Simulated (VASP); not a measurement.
# Ag3Sb (P-6m2) in VASP: a series of runs

The runs below take Ag3Sb through single point, with r2SCAN.

All numbers are computed with VASP 6.6.1; they aren't measurements. Logs are shortened: lines on timing, memory, paths and dates and some standing lists are left out, and cuts for length are marked.

### 1 The structure

Symmetry: P-6m2, No. 187, hexagonal system. Conventional cell: a = 3.090 Å, b = 3.090 Å, c = 9.453 Å, α = 90.00°, β = 90.00°, γ = 120.00°. Around Ag (site symmetry -6m2) lie 12 Ag at 2.85 to 3.09 Å. Ag (site symmetry 3m) has 9 Ag at 2.85 to 3.09 Å and 3 Sb at 3.07 Å as nearest neighbours. Sb (site symmetry -6m2) has 6 Ag at 3.07 Å and 6 Sb at 3.09 Å as nearest neighbours.

The cell comes from a database or a generator and needn't be the stable form of this composition.

### 2 Single point, r2SCAN

File POSCAR:

```
Ag3Sb
1.0
    3.0899052994      0.0000000000      0.0000000000
   -1.5449575649      2.6759341361      0.0000000000
    0.0000000000      0.0000000000      9.4525529161
Ag Sb
3 1
Direct
    0.0000000000      0.0000000000      0.5000000000
    0.3333333333      0.6666666667      0.2644800000
    0.3333333333      0.6666666667      0.7355200000
    0.0000000000      0.0000000000      0.0000000000
```

File INCAR.step1:

```
SYSTEM = Ag3Sb
PREC = Accurate
ENCUT = 520
ISMEAR = -1
SIGMA = 0.1
LREAL = .FALSE.
LASPH = .TRUE.
NELM = 80
NBANDS = 27
GGA = PE
ALGO = Normal
EDIFF = 1E-4
LWAVE = .TRUE.
LCHARG = .FALSE.
```

File INCAR.step2:

```
SYSTEM = Ag3Sb
PREC = Accurate
ENCUT = 520
EDIFF = 1E-6
ISMEAR = -1
SIGMA = 0.1
LREAL = .FALSE.
LASPH = .TRUE.
NELM = 80
ALGO = Normal
ISIF = 2
LWAVE = .FALSE.
LCHARG = .FALSE.
METAGGA = R2SCAN
LMIXTAU = .TRUE.
NBANDS = 27
ISTART = 1
```

File KPOINTS:

```
regular mesh
0
G
  8 8 3
  0 0 0
```

Potentials or basis: VASP PAW PBE potentials, release 64 (Ag, Sb).

On the command line:

```sh
> cat potpaw_PBE.64/Ag/POTCAR potpaw_PBE.64/Sb/POTCAR > POTCAR
> cp INCAR.step1 INCAR
> mpirun -np 1 vasp_std > vasp.out
> cp INCAR.step2 INCAR
> mpirun -np 1 vasp_std > vasp.out
```

OUTCAR:

```text
SYSTEM = Ag3Sb
   PREC = Accurate
   ENCUT = 520
   EDIFF = 1E-6
   ISMEAR = -1
   LREAL = .FALSE.
   LASPH = .TRUE.
   NELM = 80
   ISIF = 2
   METAGGA = R2SCAN
   ISTART = 1

 ion  position               nearest neighbor table
   1  0.000  0.000  0.500-   2 2.85   3 2.85   2 2.85   3 2.85   2 2.85   3 2.85
   2  0.333  0.667  0.264-   1 2.85   1 2.85   1 2.85   4 3.07   4 3.07   4 3.07
   3  0.333  0.667  0.736-   1 2.85   1 2.85   1 2.85   4 3.07   4 3.07   4 3.07
   4  0.000  0.000  0.000-   2 3.07   3 3.07   2 3.07   3 3.07   2 3.07   3 3.07

  LATTYP: Found a hexagonal cell.
 ALAT       =     3.0899052994
 C/A-ratio  =     3.0591723694

  Lattice vectors:

 A1 = (   3.0899052994,   0.0000000000,   0.0000000000)
 A2 = (  -1.5449575649,   2.6759341361,   0.0000000000)
 A3 = (   0.0000000000,   0.0000000000,   9.4525529161)

Analysis of symmetry for initial positions (statically):
=====================================================================
 Subroutine PRICEL returns:
 Original cell was already a primitive cell.

 Routine SETGRP: Setting up the symmetry group for a
 hexagonal supercell.

 Subroutine GETGRP returns: Found 12 space group operations
 (whereof 12 operations were pure point group operations)
 out of a pool of 24 trial point group operations.

The static configuration has the point symmetry D_3h.

Analysis of symmetry for dynamics (positions and initial velocities):
=====================================================================
 Subroutine PRICEL returns:
 Original cell was already a primitive cell.

 Routine SETGRP: Setting up the symmetry group for a
 hexagonal supercell.

 Subroutine GETGRP returns: Found 12 space group operations
 (whereof 12 operations were pure point group operations)
 out of a pool of 24 trial point group operations.

The dynamic configuration has the point symmetry D_3h.

 Subroutine INISYM returns: Found 12 space group operations
 (whereof 12 operations are pure point group operations),
 and found     1 'primitive' translations

----------------------------------------------------------------------------------------

                                     Primitive cell

  volume of cell :      78.1573

  direct lattice vectors                    reciprocal lattice vectors
     3.089905299  0.000000000  0.000000000     0.323634514  0.186851232  0.000000000
    -1.544957565  2.675934136  0.000000000     0.000000000  0.373701276  0.000000000
     0.000000000  0.000000000  9.452552916     0.000000000  0.000000000  0.105791526

  length of vectors
     3.089905299  3.089905723  9.452552916     0.373701327  0.373701276  0.105791526

  position of ions in fractional coordinates (direct lattice)
     0.000000000  0.000000000  0.500000000
     0.333333333  0.666666667  0.264480000
     0.333333333  0.666666667  0.735520000
     0.000000000  0.000000000  0.000000000

  ion indices of the primitive-cell ions
   primitive index   ion index
                 1           1
                 2           2
                 3           3
                 4           4

----------------------------------------------------------------------------------------

 KPOINTS: regular mesh

Automatic generation of k-mesh.
 Grid dimensions read from file:
 generate k-points for:    8    8    3

 Generating k-lattice:

  Cartesian coordinates                     Fractional coordinates (reciprocal lattice)
     0.040454314  0.023356404  0.000000000     0.125000000  0.000000000  0.000000000
     0.000000000  0.046712659  0.000000000     0.000000000  0.125000000  0.000000000
     0.000000000  0.000000000  0.035263842     0.000000000  0.000000000  0.333333333

  Length of vectors
     0.046712666  0.046712659  0.035263842

  Shift w.r.t. Gamma in fractional coordinates (k-lattice)
     0.000000000  0.000000000  0.000000000

 Subroutine IBZKPT returns following result:
 ===========================================

 Found     20 irreducible k-points:

 Following reciprocal coordinates:
            Coordinates               Weight
  0.000000  0.000000  0.000000      1.000000
  0.125000  0.000000  0.000000      6.000000
  0.250000  0.000000  0.000000      6.000000
  0.375000 -0.000000  0.000000      6.000000
  0.500000  0.000000  0.000000      3.000000
  0.125000  0.125000  0.000000      6.000000
[... 12 lines left out ...]
  0.250000  0.250000  0.333333     12.000000
  0.375000  0.250000  0.333333     12.000000
   k-points           NKPTS =     20   k-points in BZ     NKDIM =     20   number of bands    NBANDS=     27
   number of dos      NEDOS =    301   number of ions     NIONS =      4
   total plane-waves  NPLWV =  40320
   dimension x,y,z NGX =    24 NGY =   24 NGZ =   70
   dimension x,y,z NGXF=    48 NGYF=   48 NGZF=  140
   ions per type =               3   1
   NGX,Y,Z   is equivalent  to a cutoff of  12.91, 12.91, 12.31 a.u.
   NGXF,Y,Z  is equivalent  to a cutoff of  25.83, 25.83, 24.62 a.u.
 SYSTEM =  Ag3Sb
   PREC   = accura    normal or accurate (medium, high low for compatibility)
   ISTART =      1    job   : 0-new  1-cont  2-samecut
   ICHARG =      0    charge: 1-file 2-atom 10-const
   ISPIN  =      1    spin polarized calculation?
   LNONCOLLINEAR =      F non collinear calculations
   LSORBIT =      F    spin-orbit coupling
   LASPH  =      T    aspherical Exc in radial PAW
   ENCUT  =  520.0 eV  38.22 Ry    6.18 a.u.   5.75  5.75 17.58*2*pi/ulx,y,z
   NELM   =     80;   NELMIN=  2; NELMDL=  0     # of ELM steps
   EDIFF  = 0.1E-05   stopping-criterion for ELM
   LREAL  =      F    real-space projection
   EDIFFG = 0.1E-04   stopping-criterion for IOM
   NSW    =      0    number of steps for IOM
   IBRION =     -1    ionic relax: 0-MD 1-quasi-New 2-CG
   NFREE  =      0    steps in history (QN), initial steepest desc. (CG)
   ISIF   =      2    stress and relaxation
   ISYM   =      2    0-nonsym 1-usesym 2-fastsym
   POTIM  = 0.5000    time-step for ionic-motion
   TEBEG  =    0.0;   TEEND  =   0.0 temperature during run
   PSTRESS=    0.0 pullay stress
   NELECT =      38.0000    total number of electrons
   NUPDOWN=      -1.0000    fix difference up-down
   EMIN   =  10.00;   EMAX   =-10.00  energy-range for DOS
   EFERMI =   0.00;   METHOD = LEGACY
   ISMEAR =    -1;   SIGMA  =   0.10  broadening in eV -4-tet -1-fermi 0-gaus
   EFERMI_NEDOS =   21; number of points for ismear=-14 and -15
   IALGO  =     38    algorithm
   IMIX   =      4    mixing-type and parameters
     AMIX     =   0.40;   BMIX     =  1.00
     AMIX_MAG =   1.60;   BMIX_MAG =  1.00
  volume/ion in A,a.u.               =      19.54       131.86
  Fermi-wavevector in a.u.,A,eV,Ry     =   1.287299  2.432643 22.546744  1.657139
  Thomas-Fermi vector in A             =   2.419322
   LORBIT       =      0    0 simple, 1 ext, 2 COOP (PROOUT), +10 PAW based schemes
   METAGGA = R2SCAN    functional components
   LHFCALC =     F    Hartree Fock is set to
   AEXX    =    0.0000 exact exchange contribution
   IVDW    =     0    specifies the selected vdW correction
   LEPSILON=     F    determine dielectric tensor
   LRPA    =     F    only Hartree local field effects (RPA)
 non-spin polarized calculation
  energy-cutoff  :      520.00
  volume of cell :       78.16
 maximum number of plane-waves:      2120
 NGX is ok and might be reduce to    24
   NGX = 11   NGY = 11   NGZ = 35

 number of electron      38.0000005 magnetization

 Free energy of the ion-electron system (eV)
  ---------------------------------------------------
  ext. energy  EPLUGINS =         0.00000000
  ---------------------------------------------------
  free energy    TOTEN  =       -89.07958533 eV

  energy without entropy =      -89.01090782  energy(sigma->0) =      -89.04524657

 E-fermi :   8.6192     XC(G=0): -12.1833

 val. band max:        8.6110103032   @ k =   0.2500   0.0000   0.3333
 cond. band min:       8.6334492754   @ k =   0.2500   0.2500   0.3333
 fundamental gap:      0.0224389722
 Fermi energy:         8.6191788268

 k-point     1 :       0.0000    0.0000    0.0000
  band No.  band energies     occupation
      1      -5.2117      2.00000
      2       1.5049      2.00000
      3       1.8773      2.00000
      4       2.3390      2.00000
      5       2.9886      2.00000
      6       3.4317      2.00000
[... 19 lines left out ...]
     26      19.9880      0.00000
     27      20.1967      0.00000

 k-point     2 :       0.1250    0.0000    0.0000
  band No.  band energies     occupation
      1      -4.8606      2.00000
      2       1.8157      2.00000
      3       2.1920      2.00000
      4       2.5050      2.00000
      5       3.0660      2.00000
      6       3.3706      2.00000
[... 19 lines left out ...]
     26      20.1482      0.00000
     27      21.3371      0.00000

 k-point     3 :       0.2500    0.0000    0.0000
  band No.  band energies     occupation
      1      -3.8141      2.00000
      2       2.3552      2.00000
      3       2.5170      2.00000
      4       2.7617      2.00000
      5       3.0864      2.00000
      6       3.3136      2.00000
[... 19 lines left out ...]
     26      18.4356      0.00000
     27      19.3387      0.00000

 k-point     4 :       0.3750   -0.0000    0.0000
  band No.  band energies     occupation
      1      -2.1302      2.00000
      2       2.3054      2.00000
      3       2.3316      2.00000
      4       2.5507      2.00000
      5       2.9161      2.00000
      6       3.1585      2.00000
[... 19 lines left out ...]
     26      17.1890      0.00000
     27      17.7480      0.00000

 k-point     5 :       0.5000    0.0000    0.0000
  band No.  band energies     occupation
      1      -0.5834      2.00000
      2       1.4045      2.00000
      3       2.2411      2.00000
      4       2.3997      2.00000
      5       2.7863      2.00000
      6       2.8032      2.00000
[... 19 lines left out ...]
     26      15.3826      0.00000
     27      15.6952      0.00000

 k-point     6 :       0.1250    0.1250    0.0000
  band No.  band energies     occupation
      1      -4.1614      2.00000
      2       2.2921      2.00000
      3       2.5771      2.00000
      4       2.7492      2.00000
      5       3.1181      2.00000
      6       3.2464      2.00000
[... 324 lines left out ...]
      1      -2.7873      2.00000
      2       2.5772      2.00000
      3       2.6466      2.00000
      4       2.8134      2.00000
      5       2.9042      2.00000
      6       3.1625      2.00000
[... 19 lines left out ...]
     26      17.0852      0.00000
     27      17.7866      0.00000

 k-point    18 :       0.3750    0.1250    0.3333
  band No.  band energies     occupation
      1      -0.9389      2.00000
      2       2.1193      2.00000
      3       2.4986      2.00000
      4       2.5748      2.00000
      5       2.6864      2.00000
      6       2.9872      2.00000
[... 19 lines left out ...]
     26      16.2046      0.00000
     27      17.5499      0.00000

 k-point    19 :       0.2500    0.2500    0.3333
  band No.  band energies     occupation
      1      -1.1841      2.00000
      2       2.6229      2.00000
      3       2.6517      2.00000
      4       2.8689      2.00000
      5       2.9191      2.00000
      6       3.1234      2.00000
[... 19 lines left out ...]
     26      15.5002      0.00000
     27      16.5891      0.00000

 k-point    20 :       0.3750    0.2500    0.3333
  band No.  band energies     occupation
      1       0.1363      2.00000
      2       2.2465      2.00000
      3       2.5834      2.00000
      4       2.7281      2.00000
      5       2.9511      2.00000
      6       3.0957      2.00000
[... 19 lines left out ...]
     26      14.8191      0.00000
     27      16.2111      0.00000

------------------------ aborting loop because EDIFF is reached ----------------------------------------

  FORCE on cell =-STRESS in cart. coord.  units (eV):
  Direction    XX          YY          ZZ          XY          YZ          ZX
  --------------------------------------------------------------------------------------
  -------------------------------------------------------------------------------------
  Total        1.0194462      1.0194444      1.1850065     -0.0000019      0.0000000      0.0000000
  in kB       20.8980219     20.8979852     24.2919061     -0.0000384      0.0000000      0.0000000
  external PRESSURE =      22.0293044 kB  Pullay stress =       0.0000000 kB

 VOLUME and BASIS-vectors are now :
 -----------------------------------------------------------------------------
  energy-cutoff  :      520.00
  volume of cell :       78.16
      direct lattice vectors                 reciprocal lattice vectors
     3.089905299  0.000000000  0.000000000     0.323634514  0.186851232  0.000000000
    -1.544957565  2.675934136  0.000000000     0.000000000  0.373701276  0.000000000
     0.000000000  0.000000000  9.452552916     0.000000000  0.000000000  0.105791526

 POSITION                                       TOTAL-FORCE (eV/Angst)
 -----------------------------------------------------------------------------------
      0.00000      0.00000      4.72628        -0.000000     -0.000000      0.000000
     -0.00000      1.78396      2.50001         0.000000      0.000000      0.149757
     -0.00000      1.78396      6.95254         0.000000      0.000000     -0.149757
      0.00000      0.00000      0.00000         0.000000      0.000000      0.000000
 -----------------------------------------------------------------------------------
    total drift:                               -0.000021      0.000010     -0.000000

  FREE ENERGIE OF THE ION-ELECTRON SYSTEM (eV)
  ---------------------------------------------------
  free  energy   TOTEN  =       -89.0795853295 eV

  energy  without entropy=      -89.0109078156  energy(sigma->0) =      -89.04524657
```

It took 69 s on 1 thread of Intel Xeon 6975P-C (Granite Rapids), shared host; peak memory 0.21 GiB.

Results:

- Free energy: -89.0796 eV
- Pressure: 2.2 GPa
- Largest force: 0.150 eV/Å
- Band gap on the k mesh: none (metal or under the smearing width)

Forces on the atoms (eV/Å):
```
Ag   0.000  0.000  0.000
Ag   0.000  0.000  0.150
Ag   0.000  0.000 -0.150
Sb   0.000  0.000  0.000
```

Levels at points of the mesh, in eV from the Fermi level:
```csv
k point,band 15,band 16,band 17,band 18,band 19,band 20,band 21,band 22,band 23,band 24
"(0.00, 0.00, 0.00)",-4.03,-4.03,-3.61,-3.61,-1.87,0.55,6.89,6.89,8.25,9.45
"(0.50, 0.00, 0.00)",-3.53,-3.47,-3.46,-1.36,0.16,1.05,1.35,2.65,4.08,5.52
```

Caveat: the PAW data sets were made with another functional, which shifts forces and pressure a little.

(Part 1 of 2 ends here.)
